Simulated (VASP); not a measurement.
# CePd₃: energy and pressure at two fixed cells

CePd₃, Cm (no. 8), 4 atoms in the cell. BLYP; PAW potentials Ce, Pd (PBE set).

Second cell: the original cell, with no atom moved and no strain, at 1.03 times its volume.

## Input

INCAR:
```
PREC = Accurate
ENCUT = 800
EDIFF = 1E-7
ISMEAR = 1
SIGMA = 0.1
LREAL = F
LASPH = T
GGA_COMPAT = F
ALGO = Normal
NELM = 150
ISIF = 2
LWAVE = F
LCHARG = F
ISPIN = 2
MAGMOM = 1 0 0 0
LORBIT = 11
LMAXMIX = 6
GGA = B5
ALDAX = 1.0
AGGAX = 1.0
AGGAC = 1.0
ALDAC = 0.0
NBANDS = 33
KPAR = 4
```

KPOINTS:
```
Automatic mesh
0
Gamma
  12 12 12
  0 0 0
```

POSCAR.step1:
```
CePd3
1.0
    4.1796889315      0.0000000000      0.0000000000
    0.0000000000      4.1796889315      0.0000000000
    0.0000000000      0.0000000000      4.1796889315
Ce Pd
1 3
Direct
    0.0000000000      0.0000000000      0.0000000000
    0.5000000000      0.5000000000      0.0000000000
    0.0000000000      0.5000000000      0.5000000000
    0.5000000000      0.0000000000      0.5000000000
```

POSCAR.step2:
```
CePd3
1.0
    4.1387089500      0.0000000000      0.0000000000
    0.0000000000      4.1387089500      0.0000000000
    0.0000000000      0.0000000000      4.1387089500
Ce Pd
1 3
Direct
    0.0000000000      0.0000000000      0.0000000000
    0.5000000000      0.5000000000      0.0000000000
    0.0000000000      0.5000000000      0.5000000000
    0.5069750000      0.0069750000      0.5069750000
```

Commands (each step's output is kept before the next begins):
```
cat potpaw_PBE.64/Ce/POTCAR potpaw_PBE.64/Pd/POTCAR > POTCAR
cp POSCAR.step1 POSCAR
mpirun -np 4 vasp_std > vasp.out
rm WAVECAR CHG
cp POSCAR.step2 POSCAR
mpirun -np 4 vasp_std > vasp.out
```

## Result

- Energy of the cell in POSCAR.step1 less that of the cell in POSCAR.step2 (eV/atom): -0.0329
- Pressure on the cell in POSCAR.step2 (GPa): 11.7
- Gap of the cell in POSCAR.step2 on the mesh (eV): 0.00
- Moment (μB/cell): 0.32

POSCAR.step1 is the original cell, with no atom moved and no strain, at 1.03 times its volume, so the energy difference holds the displacement or strain as well as the volume; POSCAR.step2 is the given cell with its last atom moved by 0.05 A along a1+a2+a3, and the other values belong to it.

Limits: Only one ferromagnetic start was run, so another order may lie lower, and runs that end with different moments don't compare functionals or settings alone; one atom is displaced by 0.05 Å on purpose; pressure, forces and gap belong to that cell (POSCAR.step2), and the energy difference is that of POSCAR.step1 less this one, displacement or strain included.

VASP 6.6.1 took 1042 s on 4 cores (Intel Xeon 6975P-C (Granite Rapids)), a shared host.
